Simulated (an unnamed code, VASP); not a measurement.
# AlAs: VASP beside the unnamed code, part 2 of 2

Aim: how closely do two programs agree when they are given the same cell, functional and k mesh? The cell is taken from a series of runs on this material, whose earlier steps may have relaxed, scaled, displaced or heated it; both programs get it as it stands.

VASP 6.6.1 and the unnamed code.

So far: The starting structure; VASP: zone-centre phonons, PBE.

**3. The unnamed code: zone-centre phonons, PBE**

Level of this step: the unnamed code beside VASP: Kohn-Sham DFT, plane waves, PBE (unnamed code).

The unnamed code runs on its PAW soft_1 files.

The same cell, functional and mesh now go to the unnamed code, which takes its cutoff from its data sets.

File input.yaml:

```yaml
crystal:
  lattice:
    - [0.0286367121, 2.8640158001, 2.8640158001]
    - [2.8640158001, 0.0286367121, 2.8640158001]
    - [2.8640158001, 2.8640158001, 0.0286367121]
  atoms:
    - { symbol: Al, position: [-0.0007218304, -0.0007218304, -0.0007218304] }
    - { symbol: As, position: [0.7507218304, 0.7507218304, 0.7507218304] }
kpoints:
  mp_grid: { grid: [12, 12, 12] }
hamiltonian:
  xc: pbe
  pseudopotentials: { kind: paw, paw: { folder: soft_1 } }
scf:
  occupations: { method: fixed }
output:
  eigenvalues: true
phonons:
  method: dfpt
  dielectric: true
  rigid_motions: translations
```

Run with:

```bash
> dft run input.yaml --threads 4 --pin off --max-ram 10240MiB --backend cpu --events-out ev --progress --plain --runs-dir out
```

Numbers of over 12 decimals in the logs are rounded to 6 here.

Log:

```text
Engine: dft, x86_64-unknown-linux-gnu
Pseudopotentials: kind: paw
Pseudopotential: Al, paw, valence charge 3, recommended cutoff 420 eV (normal), soft_1/Al.paw
Pseudopotential: As, paw, valence charge 15, recommended cutoff 420 eV (normal), soft_1/As.paw
Functional definition: PBE
  parameter kappa = 0.804
  parameter beta = 0.066725
  exchange = pbe_x(kappa = kappa, mu = beta*pi^2/3)
  correlation = pbe_c(beta = beta)
Crystal: 2 atoms, lattice volume = 46.280 Å³
Basis set: ecut = 420 eV, 905 PW (Γ), exchange–correlation on 60×60×60 points (8 copies of the dense FFT grid, shifted against one another)
Bands: 13, of which v1, the nominal top of the filled ones, is band 9 counted from 1 (8 counted from 0)
Symmetry: 6 space group operations
k-points: 476 of 1728 (irreducible under 2 space group operations, time reversal used)
Non-local potential: Al, projectors of the file, l = 0: 2, l = 1: 2, l = 2: 1
Non-local potential: As, projectors of the file, l = 0: 2, l = 1: 2, l = 2: 3, l = 3: 1
PAW form: soft (Blöchl's): semilocal exchange-correlation on the pseudo side does not see the compensation charge
PAW one-centre angular grid: Al, 110 points (default); XC on 64 Gauss nodes
PAW one-centre angular grid: As, 590 points (default); XC on 64 Gauss nodes
Initial density: superposition of atomic densities (chi_scale 0.1, normalization cell, long waves kept (reshape's long-wave potential 0.00 eV rms))
Initial wavefunctions: pseudopotential atomic-orbital guess
Functional: x = pbe(κ = 0.804, μ = 0.219515), c = pbe(β = 0.066725)
SCF iter   1: F=—  HF=-5394.743301 eV  |F-HF|=—  |Δ(HF+E_count)|=         —  Δρ=3.57e-2  dr2=6.65e-1  ethr=3.10e-3  ⟨swp⟩=4.7  Hψ=31806  notcnv=0  defer=822
preconditioner: auto → none  [insulator: Δε(μ)=1.796 eV  Ē_g=9.989 eV  n_scr=14 (ndim 8)  ℏωp=15.4 eV  f_vac=0.000  ε∞_Penn≈3.4]
SCF iter   2: F=—  HF=-5394.630632 eV  |F-HF|=—  |Δ(HF+E_count)|=   1.13e-1  Δρ=1.64e-2  dr2=9.27e-2  ethr=3.10e-3  ⟨swp⟩=2.1  Hψ=11209  notcnv=0  defer=869
SCF iter   3: F=—  HF=-5394.622453 eV  |F-HF|=—  |Δ(HF+E_count)|=   8.18e-3  Δρ=4.24e-3  dr2=9.68e-3  ethr=5.15e-4  ⟨swp⟩=3.0  Hψ=11494  notcnv=0  defer=882
SCF iter   4: F=—  HF=-5394.619734 eV  |F-HF|=—  |Δ(HF+E_count)|=   2.72e-3  Δρ=7.96e-4  dr2=1.54e-4  ethr=5.38e-5  ⟨swp⟩=2.0  Hψ=11431  notcnv=0  defer=947
SCF iter   5: F=—  HF=-5394.619781 eV  |F-HF|=—  |Δ(HF+E_count)|=   4.73e-5  Δρ=1.99e-4  dr2=7.29e-6  ethr=8.55e-7  ⟨swp⟩=2.1  Hψ=8438  notcnv=0  defer=947
SCF iter   6: F=—  HF=-5394.619787 eV  |F-HF|=—  |Δ(HF+E_count)|=   6.62e-6  Δρ=2.26e-5  dr2=1.22e-7  ethr=4.05e-8  ⟨swp⟩=2.1  Hψ=7610  notcnv=0
SCF iter   7: F=—  HF=-5394.619788 eV  |F-HF|=—  |Δ(HF+E_count)|=   3.60e-7  Δρ=1.69e-6  dr2=1.55e-9  ethr=6.80e-10  ⟨swp⟩=2.0  Hψ=10472  notcnv=0
SCF iter   8: F=-5394.619788 eV  HF=-5394.619788 eV  |F-HF|=5.18e-11  |Δ(HF+E_count)|=   1.66e-9  Δρ=3.76e-7  dr2=9.06e-11  ethr=1.00e-12  ⟨swp⟩=8.2  Hψ=37877  notcnv=0
SCF 1 converged in 8 iterations: F = -5394.619788 eV  dr2 = 9.06e-11
  greatest PAW one-centre occupation: 0.999 electrons in one spin orbital (limit 2), on the As atom at site 1 (counted from 0), in its partial waves of l = 2
NSCF: frozen V_eff on 5 k-points
DFPT response loops at Γ: preconditioner auto → none (the input reference at scf.mixing.eps_inf says where Resta's filter doesn't serve); β = 0.50; Broyden in place of MSR1
── the response to a field inside a basis, on 12×12×12 k-points: an SCF that follows is theirs, and a resumed run solves both again ──
Bands: 10, of which v1, the nominal top of the filled ones, is band 9 counted from 1 (8 counted from 0)
k-points: 182 of 1728 (time reversal used)
Initial density: handed on by an earlier stage of this run
Initial wavefunctions: pseudopotential atomic-orbital guess (no wavefunctions were taken with the density)
Eigensolver: Dense (182 Hₖ)
SCF iter   1: F=—  HF=-5394.618300 eV  |F-HF|=—  |Δ(HF+E_count)|=         —  Δρ=6.85e-5  dr2=7.62e-7  ethr=1.00e-1
preconditioner: auto → none  [insulator: Δε(μ)=1.528 eV  Ē_g=7.625 eV  n_scr=14 (ndim 8)  ℏωp=15.4 eV  f_vac=0.006  ε∞_Penn≈5.1]
SCF iter   2: F=—  HF=-5394.618301 eV  |F-HF|=—  |Δ(HF+E_count)|=   1.44e-6  Δρ=3.76e-5  dr2=2.56e-7  ethr=4.24e-9
SCF iter   3: F=-5394.618302 eV  HF=-5394.618302 eV  |F-HF|=2.88e-9  |Δ(HF+E_count)|=   5.95e-7  Δρ=7.97e-6  dr2=2.31e-8  ethr=1.42e-9
SCF 1 converged in 3 iterations: F = -5394.618302 eV  dr2 = 2.31e-8
DFPT response loops at Γ: mixed as the last ones told, above
WARN: field response: ε∞ stands inside a basis, on 12×12×12 points; the force constants stand on the 12×12×12 k-mesh, whose period is 13.54 times the interband length at k = (0.0000, 0.0000, 0.0000), direct gap 1.845 eV, under 14: take them and everything formed from them as unconverged, and compare with a denser kpoints.mp_grid
SCF converged after 8 iterations
Free energy (F): -5394.619788 eV
Harris-Foulkes:  -5394.619788 eV  (|F-HF|=5.18e-11)
Internal energy: -5394.619788 eV  (E = F + TS)
E sigma→0 (E₀):  -5394.619788 eV
Fermi energy:    5.935960 eV
--- Per-component energies (eV) ---
  E_band       = -274.530162
  E_kinetic    = 120.376426
  E_local      = -2395.629372  (includes V_loc(G=0)·N_el)
  E_nonlocal   = -383.217170
  E_hartree    = 1301.405675
  E_xc         = -108.089091
  E_vxc        = -102.912585  (∫ρ·V_xc dr)
  E_paw        = -2482.972771  (= ΣΔE_a)
  E_vpaw       = -115.958894  (= ΣTr[D̂ρ^β])
  E_aug_tail   = -0.000007  (compensation charges beyond the density's cutoff)
  E_ewald      = -1446.493477
  E_smearing   = -0.000000  (= −TS)
  E_closure    = 0.000000  (closes the sum)
  Σ components = -5394.619788   (vs F -5394.619788, Δ=0.00e0)
--- Band table (eV; the first three rows and the last of 476) ---
  k-point 0: bands = [... 5 lower, -5.8552, 5.8114, 5.9360, 5.9360, 7.7806, 10.0640, 10.2193, 10.2193]
  k-point 1: bands = [... 5 lower, -5.7880, 5.1361, 5.7535, 5.8583, 8.3075, 10.2187, 10.3135, 10.3540]
  k-point 2: bands = [... 5 lower, -5.5925, 3.8414, 5.5727, 5.6688, 8.5816, 10.5114, 10.6429, 11.0526]
  k-point 475: bands = [... 5 lower, -4.5306, 0.3903, 5.1588, 5.1588, 8.0974, 10.6457, 10.6457, 13.6865]
--- Phonons (Γ-DFPT): 2 representative perturbations + reference, on 476 of 1728 k-points (Σ response iterations 6) ---
  k mesh reduced under 2 symmetry operations, with k and −k counted as one. Each operation leaves every solved perturbation unchanged. A smaller set is not considered because the run solves the response to a homogeneous field
  ASR residual: 9.505e-5 → 0.000e0 eV/Å²; symmetrization residual: 1.682e-6 eV/Å²
  ASR residual per site (eV/Å²): 3.10e-5 9.50e-5
  Γ frequencies (cm⁻¹): 0.00 0.00 0.00 348.99 352.50 352.50
  ε∞ (high-frequency dielectric tensor):
        9.405087     0.041620     0.041620
        0.041620     9.405087     0.041620
        0.041620     0.041620     9.405087
  ε⁰ (static dielectric tensor: ions relaxed, cell fixed):
       11.415691     0.088480     0.088480
        0.088480    11.415691     0.088480
        0.088480     0.088480    11.415691
  ε⁰ − ε∞ (ionic part):
        2.010605     0.046859     0.046859
        0.046859     2.010605     0.046859
        0.046859     0.046859     2.010605
  softest optical mode at Γ: 348.99 cm⁻¹; the repairs (sum rule, projections) moved no ω² at Γ by more than (1.00 cm⁻¹)²
  Born effective charges Z* (e; rows j = field, columns β = displacement):
    site 0:
         2.15138    0.01767    0.01767
         0.01767    2.15138    0.01767
         0.01767    0.01767    2.15138
    site 1:
        -2.15138   -0.01767   -0.01767
        -0.01767   -2.15138   -0.01767
        -0.01767   -0.01767   -2.15138
  Z* charge neutrality: 2.801e-3 e pre-enforcement
  solved inside a basis spanned on kpoints, on 12×12×12 k-points, its susceptibility summed on 16×16×16: ε∞ is read to err by 3.5e-2, Z* by 1.8e-2 e (field_mesh: kpoints solves on kpoints); Z* is corrected for what the basis lacks
  optical modes at Γ without the LO–TO term, one row a degenerate level:
      ω (cm⁻¹)  modes    IR ((D/Å)²/amu)
        348.99      1             5.5612
        352.50      2            10.5895
  optical modes at Γ + LO–TO along q̂ = [1.0000, 0.0000, 0.0000]:
      ω (cm⁻¹)  modes    IR ((D/Å)²/amu)
        350.13      1             5.4802
        352.50      1             5.2947
        387.09      1             5.3757
  optical modes at Γ + LO–TO along q̂ = [0.0000, 1.0000, 0.0000]:
      ω (cm⁻¹)  modes    IR ((D/Å)²/amu)
        350.13      1             5.4802
        352.50      1             5.2947
        387.09      1             5.3757
  optical modes at Γ + LO–TO along q̂ = [0.0000, 0.0000, 1.0000]:
      ω (cm⁻¹)  modes    IR ((D/Å)²/amu)
        350.13      1             5.4802
        352.50      1             5.2947
        387.09      1             5.3757
```

It took 48 s on 4 threads of Intel Xeon Platinum 8375C at 2.90GHz (Ice Lake), shared host; peak memory 1.2 GiB.

**4. Side by side**

Known differences besides the potentials themselves: fixed occupations in the unnamed code, narrow Gaussian smearing in VASP; VASP's response is taken on the typed mesh, the unnamed code refines its own for the field response alone; the data sets hold 18 valence electrons in the unnamed code (on its PAW soft_1 files) and 8 in VASP; the cutoff is 420 eV in the unnamed code and 500 eV in VASP. Total energies have different zeros and are not compared.

Both answers:

| quantity | unnamed code | VASP | difference |
| --- | --- | --- | --- |
| ε∞ xx | 9.41 | 9.48 | -0.74 % |
| ε∞ yy | 9.41 | 9.48 | -0.74 % |
| ε∞ zz | 9.41 | 9.48 | -0.74 % |
| Born charge of Al1 (mean of the diagonal) (e) | 2.15 | 2.14 | +0.02 |
| Born charge of As2 (mean of the diagonal) (e) | -2.15 | -2.14 | -0.02 |
| optical mode 1 (cm⁻¹) | 349.0 | 350.4 | -0.41 % |
| optical mode 2 to 3 (cm⁻¹) | 352.5 | 354.0 | -0.41 % |

Modes are paired by rising frequency, not by their patterns, so a pair may set unlike modes beside each other; they are those without the splitting of longitudinal modes.

**5. Summary of results**

| Item | Value |
| --- | --- |
| r.m.s. difference of the optical zone-centre modes, each program's sorted by frequency (zone-centre phonons, PBE) | 1.4 cm⁻¹ |
| difference in ε∞ xx (zone-centre phonons, PBE) | -0.7 % |

In words: The r.m.s. difference of the optical zone-centre modes, each program's sorted by frequency is 1.4 cm⁻¹ (zone-centre phonons, PBE). The data sets hold unlike numbers of valence electrons (18 in the unnamed code and 8 in VASP), so part of the differences may come from the potentials. Among the rows given in per cent, the largest difference of the zone-centre phonons, PBE pair is in ε∞ xx, -0.7 %. How closely two codes agree says nothing of how well the functional describes the real material.

[Lines on the potential files, build, host, timing and source positions are cut from VASP's logs without a mark.]

[Logs are printed without paths, hosts, clocks, repeated set-up lines and the standing remarks that a program may print on its own settings, such as how far it seeks lower states.]

[Hosts, paths, dates, database ids (printed as entryN), source tags and the programs' standing remarks are cut or masked in the printed files.]

[VASP runs that did not converge can be left out without a line of their own.]
